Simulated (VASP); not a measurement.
# SrCuSeF (P4/nmm) in VASP: single point with r2SCAN

Aim: the single point of SrCuSeF with r2SCAN.

Program: VASP 6.6.1. These are calculated values, not measurements. Logs are shortened: lines on timing, memory, paths and dates and some standing lists are left out, and cuts for length are marked.

## 1. The cell of the first run

The structure is tetragonal, space group P4/nmm (No. 129). The conventional cell has a = 4.050 Å, b = 4.050 Å, c = 8.846 Å, α = 90.00°, β = 90.00°, γ = 90.00°. F (site symmetry -4m2) has 4 Sr at 2.47 Å and 4 F at 2.86 Å within 3.3 Å. Within 3.3 Å of Sr (site symmetry 4mm) lie 4 F at 2.47 Å and 4 Se at 3.24 Å. Within 3.3 Å of Se (site symmetry 4mm) lie 4 Cu at 2.51 Å and 4 Sr at 3.24 Å. Cu (site symmetry -4m2) has 4 Se at 2.51 Å and 4 Cu at 2.86 Å within 3.3 Å.

## 2. Single point, r2SCAN

File POSCAR:

```
SrCuSeF
1.0
    4.0500609073      0.0000000000      0.0000000000
    0.0000000000      4.0500609073      0.0000000000
    0.0000000000      0.0000000000      8.8460809058
F Sr Se Cu
2 2 2 2
Direct
    0.2500000000      0.7500000000      0.5000000000
    0.7500000000      0.2500000000      0.5000000000
    0.2500000000      0.2500000000      0.3391544839
    0.7500000000      0.7500000000      0.6608455161
    0.2500000000      0.2500000000      0.8317273148
    0.7500000000      0.7500000000      0.1682726852
    0.2500000000      0.7500000000      0.0000000000
    0.7500000000      0.2500000000      0.0000000000
```

File INCAR.step1:

```
SYSTEM = SrCuSeF
PREC = Accurate
ENCUT = 520
ISMEAR = -1
SIGMA = 0.1
LREAL = .FALSE.
LASPH = .TRUE.
NELM = 80
NBANDS = 44
GGA = PE
ALGO = Normal
EDIFF = 1E-4
LWAVE = .TRUE.
LCHARG = .FALSE.
```

File INCAR.step2:

```
SYSTEM = SrCuSeF
PREC = Accurate
ENCUT = 520
EDIFF = 1E-6
ISMEAR = -1
SIGMA = 0.1
LREAL = .FALSE.
LASPH = .TRUE.
NELM = 80
ALGO = Normal
ISIF = 2
LWAVE = .FALSE.
LCHARG = .FALSE.
METAGGA = R2SCAN
LMIXTAU = .TRUE.
NBANDS = 44
ISTART = 1
```

File KPOINTS:

```
Automatic mesh
0
G
  8 8 4
  0 0 0
```

Potentials or basis: VASP PAW PBE potentials, release 64 (F, Sr_sv, Se, Cu).

On the command line:

```console
$ cat potpaw_PBE.64/F/POTCAR potpaw_PBE.64/Sr_sv/POTCAR potpaw_PBE.64/Se/POTCAR potpaw_PBE.64/Cu/POTCAR > POTCAR
$ cp INCAR.step1 INCAR
$ mpirun -np 1 vasp_std > vasp.out
$ cp INCAR.step2 INCAR
$ mpirun -np 1 vasp_std > vasp.out
```

OUTCAR:

```text
SYSTEM = SrCuSeF
   PREC = Accurate
   ENCUT = 520
   EDIFF = 1E-6
   ISMEAR = -1
   LREAL = .FALSE.
   LASPH = .TRUE.
   NELM = 80
   ISIF = 2
   METAGGA = R2SCAN
   ISTART = 1

 ion  position               nearest neighbor table
   1  0.250  0.750  0.500-   3 2.47   4 2.47   3 2.47   4 2.47
   2  0.750  0.250  0.500-   3 2.47   4 2.47   4 2.47   3 2.47
   3  0.250  0.250  0.339-   1 2.47   2 2.47   1 2.47   2 2.47   6 3.24   6 3.24   6 3.24   6 3.24
                             7 3.62   8 3.62   8 3.62   7 3.62   4 4.04   4 4.04   4 4.04   4 4.04
   4  0.750  0.750  0.661-   1 2.47   2 2.47   2 2.47   1 2.47   5 3.24   5 3.24   5 3.24   5 3.24
                             7 3.62   8 3.62   7 3.62   8 3.62   3 4.04   3 4.04   3 4.04   3 4.04
   5  0.250  0.250  0.832-   7 2.51   8 2.51   7 2.51   8 2.51   4 3.24   4 3.24   4 3.24   4 3.24

   6  0.750  0.750  0.168-   7 2.51   8 2.51   8 2.51   7 2.51   3 3.24   3 3.24   3 3.24   3 3.24

   7  0.250  0.750  0.000-   5 2.51   6 2.51   5 2.51   6 2.51   3 3.62   3 3.62   4 3.62   4 3.62

   8  0.750  0.250  0.000-   5 2.51   6 2.51   6 2.51   5 2.51   4 3.62   3 3.62   3 3.62   4 3.62

  LATTYP: Found a simple tetragonal cell.
 ALAT       =     4.0500609073
 C/A-ratio  =     2.1841846600

  Lattice vectors:

 A1 = (   4.0500609073,   0.0000000000,   0.0000000000)
 A2 = (   0.0000000000,   4.0500609073,   0.0000000000)
 A3 = (   0.0000000000,   0.0000000000,   8.8460809058)

Analysis of symmetry for initial positions (statically):
=====================================================================
 Subroutine PRICEL returns:
 Original cell was already a primitive cell.

 Routine SETGRP: Setting up the symmetry group for a
 simple tetragonal supercell.

 Subroutine GETGRP returns: Found 16 space group operations
 (whereof  4 operations were pure point group operations)
 out of a pool of 16 trial point group operations.

The static configuration has the point symmetry C_2h.
 The point group associated with its full space group is D_4h.

Analysis of symmetry for dynamics (positions and initial velocities):
=====================================================================
 Subroutine PRICEL returns:
 Original cell was already a primitive cell.

 Routine SETGRP: Setting up the symmetry group for a
 simple tetragonal supercell.

 Subroutine GETGRP returns: Found 16 space group operations
 (whereof  4 operations were pure point group operations)
 out of a pool of 16 trial point group operations.

The dynamic configuration has the point symmetry C_2h.
 The point group associated with its full space group is D_4h.

 Subroutine INISYM returns: Found 16 space group operations
 (whereof  4 operations are pure point group operations),
 and found     1 'primitive' translations

----------------------------------------------------------------------------------------

                                     Primitive cell

  volume of cell :     145.1022

  direct lattice vectors                    reciprocal lattice vectors
     4.050060907  0.000000000  0.000000000     0.246909867  0.000000000  0.000000000
     0.000000000  4.050060907  0.000000000     0.000000000  0.246909867  0.000000000
     0.000000000  0.000000000  8.846080906     0.000000000  0.000000000  0.113044410

  length of vectors
     4.050060907  4.050060907  8.846080906     0.246909867  0.246909867  0.113044410

  position of ions in fractional coordinates (direct lattice)
     0.250000000  0.750000000  0.500000000
     0.750000000  0.250000000  0.500000000
     0.250000000  0.250000000  0.339154484
     0.750000000  0.750000000  0.660845516
     0.250000000  0.250000000  0.831727315
     0.750000000  0.750000000  0.168272685
     0.250000000  0.750000000  0.000000000
     0.750000000  0.250000000  0.000000000

  ion indices of the primitive-cell ions
   primitive index   ion index
                 1           1
                 2           2
                 3           3
                 4           4
                 5           5
                 6           6
                 7           7
                 8           8

----------------------------------------------------------------------------------------

 KPOINTS: Automatic mesh

Automatic generation of k-mesh.
 Grid dimensions read from file:
 generate k-points for:    8    8    4

 Generating k-lattice:

  Cartesian coordinates                     Fractional coordinates (reciprocal lattice)
     0.030863733  0.000000000  0.000000000     0.125000000  0.000000000  0.000000000
     0.000000000  0.030863733  0.000000000     0.000000000  0.125000000  0.000000000
     0.000000000  0.000000000  0.028261103     0.000000000  0.000000000  0.250000000

  Length of vectors
     0.030863733  0.030863733  0.028261103

  Shift w.r.t. Gamma in fractional coordinates (k-lattice)
     0.000000000  0.000000000  0.000000000

 Subroutine IBZKPT returns following result:
 ===========================================

 Found     45 irreducible k-points:

 Following reciprocal coordinates:
            Coordinates               Weight
  0.000000  0.000000  0.000000      1.000000
  0.125000  0.000000  0.000000      4.000000
  0.250000  0.000000  0.000000      4.000000
  0.375000  0.000000  0.000000      4.000000
  0.500000  0.000000  0.000000      2.000000
  0.125000  0.125000  0.000000      4.000000
[... 16 lines left out ...]
  0.375000  0.125000  0.250000     16.000000
  0.500000  0.125000  0.250000      8.000000
 [... further k-points ...]
   k-points           NKPTS =     45   k-points in BZ     NKDIM =     45   number of bands    NBANDS=     44
   number of dos      NEDOS =    301   number of ions     NIONS =      8
   total plane-waves  NPLWV =  63000
   dimension x,y,z NGX =    30 NGY =   30 NGZ =   70
   dimension x,y,z NGXF=    60 NGYF=   60 NGZF=  140
   ions per type =               2   2   2   2
   NGX,Y,Z   is equivalent  to a cutoff of  12.31, 12.31, 13.16 a.u.
   NGXF,Y,Z  is equivalent  to a cutoff of  24.63, 24.63, 26.31 a.u.
 SYSTEM =  SrCuSeF
   PREC   = accura    normal or accurate (medium, high low for compatibility)
   ISTART =      1    job   : 0-new  1-cont  2-samecut
   ICHARG =      0    charge: 1-file 2-atom 10-const
   ISPIN  =      1    spin polarized calculation?
   LNONCOLLINEAR =      F non collinear calculations
   LSORBIT =      F    spin-orbit coupling
   LASPH  =      T    aspherical Exc in radial PAW
   ENCUT  =  520.0 eV  38.22 Ry    6.18 a.u.   7.53  7.53 16.45*2*pi/ulx,y,z
   NELM   =     80;   NELMIN=  2; NELMDL=  0     # of ELM steps
   EDIFF  = 0.1E-05   stopping-criterion for ELM
   LREAL  =      F    real-space projection
   EDIFFG = 0.1E-04   stopping-criterion for IOM
   NSW    =      0    number of steps for IOM
   IBRION =     -1    ionic relax: 0-MD 1-quasi-New 2-CG
   NFREE  =      0    steps in history (QN), initial steepest desc. (CG)
   ISIF   =      2    stress and relaxation
   ISYM   =      2    0-nonsym 1-usesym 2-fastsym
   POTIM  = 0.5000    time-step for ionic-motion
   TEBEG  =    0.0;   TEEND  =   0.0 temperature during run
   PSTRESS=    0.0 pullay stress
   NELECT =      68.0000    total number of electrons
   NUPDOWN=      -1.0000    fix difference up-down
   EMIN   =  10.00;   EMAX   =-10.00  energy-range for DOS
   EFERMI =   0.00;   METHOD = LEGACY
   ISMEAR =    -1;   SIGMA  =   0.10  broadening in eV -4-tet -1-fermi 0-gaus
   EFERMI_NEDOS =   21; number of points for ismear=-14 and -15
   IALGO  =     38    algorithm
   IMIX   =      4    mixing-type and parameters
     AMIX     =   0.40;   BMIX     =  1.00
     AMIX_MAG =   1.60;   BMIX_MAG =  1.00
  volume/ion in A,a.u.               =      18.14       122.40
  Fermi-wavevector in a.u.,A,eV,Ry     =   1.271608  2.402990 22.000430  1.616986
  Thomas-Fermi vector in A             =   2.404531
   LORBIT       =      0    0 simple, 1 ext, 2 COOP (PROOUT), +10 PAW based schemes
   METAGGA = R2SCAN    functional components
   LHFCALC =     F    Hartree Fock is set to
   AEXX    =    0.0000 exact exchange contribution
   IVDW    =     0    specifies the selected vdW correction
   LEPSILON=     F    determine dielectric tensor
   LRPA    =     F    only Hartree local field effects (RPA)
 non-spin polarized calculation
  energy-cutoff  :      520.00
  volume of cell :      145.10
 maximum number of plane-waves:      3935
   NGX = 15   NGY = 15   NGZ = 33

 number of electron      67.9999962 magnetization

 Free energy of the ion-electron system (eV)
  ---------------------------------------------------
  ext. energy  EPLUGINS =         0.00000000
  ---------------------------------------------------
  free energy    TOTEN  =      -104.76081383 eV

  energy without entropy =     -104.76080078  energy(sigma->0) =     -104.76080731

 E-fermi :   5.2750     XC(G=0): -10.6429

 val. band max:        4.2465085726   @ k =   0.0000   0.0000   0.0000
 cond. band min:       6.0108071427   @ k =   0.0000   0.0000   0.0000
 fundamental gap:      1.7642985701
 Fermi energy:         5.2749513697

 k-point     1 :       0.0000    0.0000    0.0000
  band No.  band energies     occupation
      1     -32.1432      2.00000
      2     -32.0936      2.00000
      3     -21.6252      2.00000
      4     -21.2313      2.00000
      5     -13.5626      2.00000
      6     -13.5626      2.00000
[... 36 lines left out ...]
     43      10.4172      0.00000
     44      10.4334      0.00000

 k-point     2 :       0.1250    0.0000    0.0000
  band No.  band energies     occupation
      1     -32.1387      2.00000
      2     -32.0928      2.00000
      3     -21.6188      2.00000
      4     -21.2555      2.00000
      5     -13.6028      2.00000
      6     -13.5544      2.00000
[... 36 lines left out ...]
     43      10.0915      0.00000
     44      10.1062      0.00000

 k-point     3 :       0.2500    0.0000    0.0000
  band No.  band energies     occupation
      1     -32.1270      2.00000
      2     -32.0918      2.00000
      3     -21.5965      2.00000
      4     -21.3200      2.00000
      5     -13.6199      2.00000
      6     -13.5953      2.00000
[... 36 lines left out ...]
     43      10.1340      0.00000
     44      10.4717      0.00000

 k-point     4 :       0.3750    0.0000    0.0000
  band No.  band energies     occupation
      1     -32.1126      2.00000
      2     -32.0935      2.00000
      3     -21.5539      2.00000
      4     -21.4052      2.00000
      5     -13.6231      2.00000
      6     -13.5909      2.00000
[... 882 lines left out ...]
     43      10.1730      0.00000
     44      10.3912      0.00000

 k-point    23 :       0.3750    0.1250    0.2500
  band No.  band energies     occupation
      1     -32.1093      2.00000
      2     -32.0917      2.00000
      3     -21.5556      2.00000
      4     -21.4185      2.00000
      5     -13.6359      2.00000
      6     -13.6135      2.00000
[... 36 lines left out ...]
     43      10.4471      0.00000
     44      10.6414      0.00000

 k-point    24 :       0.5000    0.1250    0.2500
  band No.  band energies     occupation
      1     -32.0979      2.00000
      2     -32.0979      2.00000
      3     -21.4956      2.00000
      4     -21.4956      2.00000
      5     -13.5993      2.00000
      6     -13.5993      2.00000
[... 36 lines left out ...]
     43      10.6349      0.00000
     44      10.6349      0.00000

 [... further k-points ...]

------------------------ aborting loop because EDIFF is reached ----------------------------------------

  FORCE on cell =-STRESS in cart. coord.  units (eV):
  Direction    XX          YY          ZZ          XY          YZ          ZX
  --------------------------------------------------------------------------------------
  -------------------------------------------------------------------------------------
  Total        0.2022867      0.2022867      0.1626752      0.0000000     -0.0000000      0.0000000
  in kB        2.2335927      2.2335927      1.7962130      0.0000000     -0.0000000      0.0000000
  external PRESSURE =       2.0877995 kB  Pullay stress =       0.0000000 kB

 VOLUME and BASIS-vectors are now :
 -----------------------------------------------------------------------------
  energy-cutoff  :      520.00
  volume of cell :      145.10
      direct lattice vectors                 reciprocal lattice vectors
     4.050060907  0.000000000  0.000000000     0.246909867  0.000000000  0.000000000
     0.000000000  4.050060907  0.000000000     0.000000000  0.246909867  0.000000000
     0.000000000  0.000000000  8.846080906     0.000000000  0.000000000  0.113044410

 POSITION                                       TOTAL-FORCE (eV/Angst)
 -----------------------------------------------------------------------------------
      1.01252      3.03755      4.42304         0.000000      0.000000     -0.000000
      3.03755      1.01252      4.42304        -0.000000     -0.000000     -0.000000
      1.01252      1.01252      3.00019         0.000000     -0.000000     -0.044414
      3.03755      3.03755      5.84589        -0.000000     -0.000000      0.044414
      1.01252      1.01252      7.35753        -0.000000     -0.000000     -0.005673
      3.03755      3.03755      1.48855         0.000000      0.000000      0.005673
      1.01252      3.03755      0.00000         0.000000      0.000000     -0.000000
      3.03755      1.01252      0.00000        -0.000000      0.000000     -0.000000
 -----------------------------------------------------------------------------------
    total drift:                                0.000000      0.000000     -0.000000

  FREE ENERGIE OF THE ION-ELECTRON SYSTEM (eV)
  ---------------------------------------------------
  free  energy   TOTEN  =      -104.7608138309 eV

  energy  without entropy=     -104.7608007818  energy(sigma->0) =     -104.76080731
```

Run time: 32 min. Hardware: 1 thread of Intel Xeon 8481C, shared host; peak memory 0.45 GiB.

What came out:

- Free energy: -104.7608 eV
- Pressure: 0.2 GPa
- Largest force: 0.044 eV/Å
- Band gap on the k mesh: 1.76 eV

Forces in eV/Å, atoms in the order of the input:
```
F    0.000  0.000  0.000
F    0.000  0.000  0.000
Sr   0.000  0.000 -0.044
Sr   0.000  0.000  0.044
Se   0.000  0.000 -0.006
Se   0.000  0.000  0.006
Cu   0.000  0.000  0.000
Cu   0.000  0.000  0.000
```

Levels at points of the mesh, in eV from the valence-band top:
| k point | band 31 | band 32 | band 33 | band 34 | band 35 | band 36 | band 37 | band 38 |
| --- | --- | --- | --- | --- | --- | --- | --- | --- |
| (0.00, 0.00, 0.00) | -1.25 | -0.78 | 0.00 | 0.00 | 1.76 | 2.45 | 2.72 | 3.42 |
| (0.50, 0.00, 0.00) | -0.83 | -0.83 | -0.57 | -0.57 | 2.81 | 2.81 | 3.78 | 3.78 |
| (0.50, 0.50, 0.00) | -1.80 | -1.80 | -1.11 | -1.11 | 3.12 | 3.12 | 4.13 | 4.13 |
| (0.00, 0.00, 0.50) | -1.25 | -0.93 | -0.01 | -0.01 | 2.40 | 2.75 | 2.76 | 2.84 |
| (0.50, 0.00, 0.50) | -0.77 | -0.77 | -0.56 | -0.56 | 2.83 | 2.83 | 3.81 | 3.81 |
| (0.50, 0.50, 0.50) | -1.80 | -1.80 | -1.11 | -1.11 | 3.32 | 3.32 | 4.13 | 4.13 |

Caveat: the PAW data sets were made with another functional, which shifts forces and pressure a little. A k mesh can miss the band edges.
